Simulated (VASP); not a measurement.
# GaN: single point with PBE

**What was measured.**

From “Studying electronic properties in GaN without electrical contacts using γ-γ vs e−-γ Perturbed Angular Correlations”, 2019, pmc:6823545, for a bulk crystal of GaN: band gap 3.503 ± 0.005 eV (direct).

Crystal: GaN.

```xyz
4
Lattice="3.2184 0.0000 0.0000 -1.6092 2.7872 0.0000 0.0000 0.0000 5.2427" Properties=species:S:1:pos:R:3 pbc="T T T"
Ga    0.0000    1.8581   -0.0046
Ga    1.6092    0.9291    2.6168
N     0.0000    1.8581    1.9706
N     1.6092    0.9291    4.5920
```

```json
{"Program": "VASP 6.6.1", "Task": "single point", "Functional": "PBE", "Potentials or basis": "VASP PAW PBE potentials, release 64 (Ga_d, N)", "Cutoff": "600 eV", "k mesh": "8 × 8 × 4", "Occupations": "gaussian, width 0.01 eV", "Spin": "no spin polarisation"}
```

```
Pressure               : 0.0 GPa
Band gap on the k mesh : 1.72 eV
```

Levels at points of the mesh, in eV from the valence-band top:
```csv
k point,band 16,band 17,band 18,band 19,band 20,band 21
"(0.00, 0.00, 0.00)",-0.04,0.00,0.00,1.72,4.07,9.02
"(0.50, 0.00, 0.00)",-2.64,-2.11,-0.96,4.98,5.37,5.98
"(0.00, 0.00, 0.50)",-0.51,-0.51,-0.51,4.06,4.06,8.31
"(0.50, 0.00, 0.50)",-1.87,-1.83,-1.83,4.31,4.31,7.58
```

Wall time 42 s on 1 thread of Intel(R) Xeon(R) Platinum 8375C CPU @ 2.90GHz (Ice Lake), on a shared host, peak memory 0.19 GiB.

A measured gap of GaN is 3.503 eV (direct; quoted in “Studying electronic properties in GaN without electrical contacts using γ-γ vs e−-γ Perturbed Angular Correlations”, 2019, pmc:6823545); the calculated 1.72 eV misses it by -1.79 eV. So large a miss can be the level of theory's own, or it may mean another phase, state or a wrong row. Spin-orbit coupling on Ga is left out. The value is that of PBE, without temperature or zero-point motion. Semilocal functionals fall short of measured gaps as a rule.
